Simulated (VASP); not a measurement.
# Ta5F in VASP: relaxation of the atoms with PBEsol

Aim: the relaxation of the atoms of Ta5F with PBEsol.

Everything below comes from runs of VASP 6.6.1. Logs are shortened: lines on timing, memory, paths and dates and some standing lists are left out, and cuts for length are marked.

## (1) The cell of the first run

The cell holds a slab with vacuum, 6 atoms: a = 3.281 Å, b = 3.281 Å, c = 25.561 Å, α = 90.00°, β = 90.00°, γ = 90.00°.

## (2) Relaxation of the atoms, PBEsol

File INCAR:

```
PREC = Accurate
ENCUT = 520
EDIFF = 1E-6
ISMEAR = 0
SIGMA = 0.1
LREAL = False
LASPH = True
NELM = 60
ALGO = Fast
ISIF = 2
LWAVE = False
LCHARG = False
LDIPOL = True
IDIPOL = 3
DIPOL = 0.5 0.5 0.486
GGA = PS
IBRION = 2
NSW = 90
EDIFFG = -0.03
```

File KPOINTS:

```
Automatic mesh
0
Gamma
  9 9 1
```

File POSCAR:

```
Ta5F
1.0
    3.2805195245      0.0000000000      0.0000000000
    0.0000000000      3.2805195245      0.0000000000
    0.0000000000      0.0000000000     25.5610390490
Ta F
5 1
Selective dynamics
Direct
    0.5000000000      0.5000000000      0.3325373427  F F F
    0.0000000000      0.0000000000      0.3967076512  F F F
    0.5000000000      0.5000000000      0.4611411128  T T T
    0.0000000000      0.0000000000      0.5263369575  T T T
    0.5000000000      0.5000000000      0.5815099128  T T T
    0.0000000000      0.0000000000      0.6151548675  T T T
```

Potentials or basis: VASP PAW PBE potentials, release 64 (Ta_pv, F).

On the command line:

```
> cat potpaw_PBE.64/Ta_pv/POTCAR potpaw_PBE.64/F/POTCAR > POTCAR
> mpirun -np 1 vasp_std > vasp.out
```

OUTCAR:

```text
PREC = Accurate
   ENCUT = 520
   EDIFF = 1E-6
   ISMEAR = 0
   LREAL = False
   LASPH = True
   NELM = 60
   ISIF = 2
   GGA = PS
   IBRION = 2
   NSW = 90
   EDIFFG = -0.03

 ion  position               nearest neighbor table
   1  0.500  0.500  0.333-   2 2.84   2 2.84   2 2.84   2 2.84   3 3.29
   2  0.000  0.000  0.397-   1 2.84   1 2.84   1 2.84   1 2.84   3 2.84   3 2.84   3 2.84   3 2.84
                             4 3.31
   3  0.500  0.500  0.461-   2 2.84   2 2.84   2 2.84   2 2.84   4 2.86   4 2.86   4 2.86   4 2.86
                             5 3.08   1 3.29
   4  0.000  0.000  0.526-   6 2.27   5 2.71   5 2.71   5 2.71   5 2.71   3 2.86   3 2.86   3 2.86
                             3 2.86   2 3.31
   5  0.500  0.500  0.582-   6 2.47   6 2.47   6 2.47   6 2.47   4 2.71   4 2.71   4 2.71   4 2.71
                             3 3.08
   6  0.000  0.000  0.615-   4 2.27   5 2.47   5 2.47   5 2.47   5 2.47

  LATTYP: Found a simple tetragonal cell.
 ALAT       =     3.2805195245
 C/A-ratio  =     7.7917655597

  Lattice vectors:

 A1 = (   3.2805195245,   0.0000000000,   0.0000000000)
 A2 = (   0.0000000000,   3.2805195245,   0.0000000000)
 A3 = (   0.0000000000,   0.0000000000,  25.5610390490)

Analysis of symmetry for initial positions (statically):
=====================================================================
 Subroutine PRICEL returns:
 Original cell was already a primitive cell.

 Routine SETGRP: Setting up the symmetry group for a
 simple tetragonal supercell.

 Subroutine GETGRP returns: Found  8 space group operations
 (whereof  8 operations were pure point group operations)
 out of a pool of 16 trial point group operations.

The static configuration has the point symmetry C_4v.

Analysis of symmetry for dynamics (positions and initial velocities):
=====================================================================
 Subroutine PRICEL returns:
 Original cell was already a primitive cell.

 Routine SETGRP: Setting up the symmetry group for a
 simple tetragonal supercell.

 Subroutine GETGRP returns: Found  8 space group operations
 (whereof  8 operations were pure point group operations)
 out of a pool of 16 trial point group operations.

The dynamic configuration has the point symmetry C_4v.

Analysis of constrained symmetry for selective dynamics:
=====================================================================
 Subroutine PRICEL returns:
 Original cell was already a primitive cell.

 Routine SETGRP: Setting up the symmetry group for a
 simple tetragonal supercell.

 Subroutine GETGRP returns: Found  8 space group operations
 (whereof  8 operations were pure point group operations)
 out of a pool of 16 trial point group operations.

The constrained configuration has the point symmetry C_4v.

 Subroutine INISYM returns: Found  8 space group operations
 (whereof  8 operations are pure point group operations),
 and found     1 'primitive' translations

----------------------------------------------------------------------------------------

                                     Primitive cell

  volume of cell :     275.0830

  direct lattice vectors                    reciprocal lattice vectors
     3.280519524  0.000000000  0.000000000     0.304829766  0.000000000  0.000000000
     0.000000000  3.280519524  0.000000000     0.000000000  0.304829766  0.000000000
     0.000000000  0.000000000 25.561039049     0.000000000  0.000000000  0.039122040

  length of vectors
     3.280519524  3.280519524 25.561039049     0.304829766  0.304829766  0.039122040

  position of ions in fractional coordinates (direct lattice)
     0.500000000  0.500000000  0.332537343
     0.000000000  0.000000000  0.396707651
     0.500000000  0.500000000  0.461141113
     0.000000000  0.000000000  0.526336957
     0.500000000  0.500000000  0.581509913
[... 42 lines left out ...]
  0.333333  0.000000  0.000000      4.000000
  0.444444  0.000000  0.000000      4.000000
  0.111111  0.111111  0.000000      4.000000
  0.222222  0.111111  0.000000      8.000000
  0.333333  0.111111  0.000000      8.000000
  0.444444  0.111111  0.000000      8.000000
  0.222222  0.222222  0.000000      4.000000
  0.333333  0.222222  0.000000      8.000000
  0.444444  0.222222  0.000000      8.000000
  0.333333  0.333333  0.000000      4.000000
  0.444444  0.333333  0.000000      8.000000
  0.444444  0.444444  0.000000      4.000000
   k-points           NKPTS =     15   k-points in BZ     NKDIM =     15   number of bands    NBANDS=     37
   number of dos      NEDOS =    301   number of ions     NIONS =      6
   total plane-waves  NPLWV = 110592
   dimension x,y,z NGX =    24 NGY =   24 NGZ =  192
   dimension x,y,z NGXF=    48 NGYF=   48 NGZF=  384
   ions per type =               5   1
   NGX,Y,Z   is equivalent  to a cutoff of  12.16, 12.16, 12.49 a.u.
   NGXF,Y,Z  is equivalent  to a cutoff of  24.32, 24.32, 24.97 a.u.
 SYSTEM =  unknown system
   PREC   = accura    normal or accurate (medium, high low for compatibility)
   ISTART =      0    job   : 0-new  1-cont  2-samecut
   ICHARG =      2    charge: 1-file 2-atom 10-const
   ISPIN  =      1    spin polarized calculation?
   LNONCOLLINEAR =      F non collinear calculations
   LSORBIT =      F    spin-orbit coupling
   LASPH  =      T    aspherical Exc in radial PAW
   ENCUT  =  520.0 eV  38.22 Ry    6.18 a.u.   6.10  6.10 47.53*2*pi/ulx,y,z
   NELM   =     60;   NELMIN=  2; NELMDL= -5     # of ELM steps
   EDIFF  = 0.1E-05   stopping-criterion for ELM
   LREAL  =      F    real-space projection
   EDIFFG = -.3E-01   stopping-criterion for IOM
   NSW    =     90    number of steps for IOM
   IBRION =      2    ionic relax: 0-MD 1-quasi-New 2-CG
   NFREE  =      1    steps in history (QN), initial steepest desc. (CG)
   ISIF   =      2    stress and relaxation
   ISYM   =      2    0-nonsym 1-usesym 2-fastsym
   POTIM  = 0.5000    time-step for ionic-motion
   TEBEG  =    0.0;   TEEND  =   0.0 temperature during run
   PSTRESS=    0.0 pullay stress
   NELECT =      62.0000    total number of electrons
   NUPDOWN=      -1.0000    fix difference up-down
   EMIN   =  10.00;   EMAX   =-10.00  energy-range for DOS
   EFERMI =   0.00;   METHOD = LEGACY
   ISMEAR =     0;   SIGMA  =   0.10  broadening in eV -4-tet -1-fermi 0-gaus
   EFERMI_NEDOS =   21; number of points for ismear=-14 and -15
   IALGO  =     68    algorithm
   IMIX   =      4    mixing-type and parameters
     AMIX     =   0.40;   BMIX     =  1.00
     AMIX_MAG =   1.60;   BMIX_MAG =  1.00
  volume/ion in A,a.u.               =      45.85       309.39
  Fermi-wavevector in a.u.,A,eV,Ry     =   0.996286  1.882708 13.504957  0.992586
  Thomas-Fermi vector in A             =   2.128364
   LORBIT       =      0    0 simple, 1 ext, 2 COOP (PROOUT), +10 PAW based schemes
   GGA     = PS    functional components
   LHFCALC =     F    Hartree Fock is set to
   AEXX    =    0.0000 exact exchange contribution
   IVDW    =     0    specifies the selected vdW correction
   LEPSILON=     F    determine dielectric tensor
   LRPA    =     F    only Hartree local field effects (RPA)
 conjugate gradient relaxation of ions
 non-spin polarized calculation
 RMM-DIIS sequential band-by-band and
 Gauss-broadening in eV      SIGMA  =   0.10
  energy-cutoff  :      520.00
  volume of cell :      275.08
 maximum number of plane-waves:      7464
   NGX = 13   NGY = 13   NGZ = 95

--------------------------------------- Ionic step        1  -------------------------------------------

 number of electron      62.0000017 magnetization

 Free energy of the ion-electron system (eV)
  ---------------------------------------------------
  ext. energy  EPLUGINS =         0.00000000
  ---------------------------------------------------
  free energy    TOTEN  =       -63.95910836 eV

  energy without entropy =      -63.94209406  energy(sigma->0) =      -63.95060121

------------------------ aborting loop because EDIFF is reached ----------------------------------------

  FORCE on cell =-STRESS in cart. coord.  units (eV):
  Direction    XX          YY          ZZ          XY          YZ          ZX
  --------------------------------------------------------------------------------------
  -------------------------------------------------------------------------------------
  Total       -2.3256881     -2.3256881      0.6130753      0.0000000     -0.0000000      0.0000000
  in kB      -13.5456014    -13.5456014      3.5707599      0.0000000     -0.0000000      0.0000000
  external PRESSURE =      -7.8401477 kB  Pullay stress =       0.0000000 kB
[... 101 lines left out ...]
  FREE ENERGIE OF THE ION-ELECTRON SYSTEM (eV)
  ---------------------------------------------------
  free  energy   TOTEN  =       -64.2283695299 eV

  energy  without entropy=      -64.2061528938  energy(sigma->0) =      -64.21726121

 vacuum level on the upper side and lower side of the slab       (xc-potential included)        -0.046        -0.264

 dipolmoment           0.000000      0.000000     -0.018427 electrons x Angstroem

[... ionic steps 4 to 11 ...]

--------------------------------------- Ionic step       12  -------------------------------------------

 number of electron      62.0000027 magnetization

------------------------ aborting loop because EDIFF is reached ----------------------------------------
[... 75 lines left out ...]
--------------------------------------- Ionic step       14  -------------------------------------------

 number of electron      62.0000028 magnetization

 dipolmoment           0.000000      0.000000      0.019018 electrons x Angstroem

 Free energy of the ion-electron system (eV)
  ---------------------------------------------------
  ext. energy  EPLUGINS =         0.00000000
  ---------------------------------------------------
  free energy    TOTEN  =       -64.29974288 eV

  energy without entropy =      -64.27808540  energy(sigma->0) =      -64.28891414

 E-fermi :  -0.6269     XC(G=0):  -5.2062

 val. band max:       -0.6351606655   @ k =   0.1111   0.0000   0.0000
 cond. band min:      -0.5558622997   @ k =   0.3333   0.3333   0.0000
 fundamental gap:      0.0792983659
 Fermi energy:        -0.6268544004

 k-point     1 :       0.0000    0.0000    0.0000
  band No.  band energies     occupation
      1     -35.5690      2.00000
      2     -35.5290      2.00000
      3     -35.5290      2.00000
      4     -35.3721      2.00000
      5     -35.1886      2.00000
      6     -35.1886      2.00000
[... 589 lines left out ...]
     36       1.9160      0.00000
     37       2.4042      0.00000

------------------------ aborting loop because EDIFF is reached ----------------------------------------

 vacuum level on the upper side and lower side of the slab       (xc-potential included)         0.150        -0.163

  FORCE on cell =-STRESS in cart. coord.  units (eV):
  Direction    XX          YY          ZZ          XY          YZ          ZX
  --------------------------------------------------------------------------------------
  -------------------------------------------------------------------------------------
  Total       -4.5708020     -4.5708020     -2.5134568      0.0000000      0.0000000     -0.0000000
  in kB      -26.6219112    -26.6219112    -14.6392307      0.0000000      0.0000000     -0.0000000
  external PRESSURE =     -22.6276844 kB  Pullay stress =       0.0000000 kB
[... 21 lines left out ...]
  FREE ENERGIE OF THE ION-ELECTRON SYSTEM (eV)
  ---------------------------------------------------
  free  energy   TOTEN  =       -64.2997428829 eV

  energy  without entropy=      -64.2780854003  energy(sigma->0) =      -64.28891414

 reached required accuracy - stopping structural energy minimisation

 vacuum level on the upper side and lower side of the slab         3.771         3.451
```

It took 31 min on 1 thread of Oxide Virtual Turin-like, shared host; peak memory 0.38 GiB.

Results:

| Property | Result |
| --- | --- |
| Free energy | -64.2997 eV |
| Energy gained by relaxing | 56.8 meV/atom |
| Ionic steps | 14 |
| Band gap on the k mesh | zero (bands 31 and 32 overlap by 0.50 eV) |

Step by step:
```tsv
step	energy change (eV)	largest force on free atoms (eV/Å)	pressure (GPa)
1	0.0000	2.0670	-0.78
2	-0.2290	1.0182	-1.20
3	-0.2693	0.9854	-1.32
4	-0.2713	0.8172	-1.31
5	-0.3186	0.2397	-1.31
6	-0.3188	0.2894	-1.31
7	-0.3234	0.1524	-1.44
8	-0.3264	0.2729	-1.67
9	-0.3298	0.2237	-1.75
10	-0.3372	0.1008	-1.98
11	-0.3387	0.1724	-2.43
12	-0.3402	0.1040	-2.25
13	-0.3406	0.0387	-2.27
14	-0.3406	0.0156	-2.26
```

Final structure:
```cif
data_structure
_symmetry_space_group_name_H-M 'P 1'
_symmetry_Int_Tables_number 1
_cell_length_a 3.2805
_cell_length_b 3.2805
_cell_length_c 25.5610
_cell_angle_alpha 90.000
_cell_angle_beta 90.000
_cell_angle_gamma 90.000
_cell_volume 275.08
loop_
_atom_site_label
_atom_site_type_symbol
_atom_site_fract_x
_atom_site_fract_y
_atom_site_fract_z
_atom_site_occupancy
Ta1 Ta 0.50000 0.50000 0.33254 1
Ta2 Ta 0.00000 0.00000 0.39671 1
Ta3 Ta 0.50000 0.50000 0.46101 1
Ta4 Ta 0.00000 0.00000 0.52455 1
Ta5 Ta 0.50000 0.50000 0.58209 1
F1 F 0.00000 0.00000 0.62894 1
```

Caveat: the PAW data sets were made with another functional, which shifts forces and pressure a little; spin-orbit coupling is left out, which moves the levels of the heavy elements.

The gap in the log of VASP goes by the Fermi energy; the results here count the filled bands.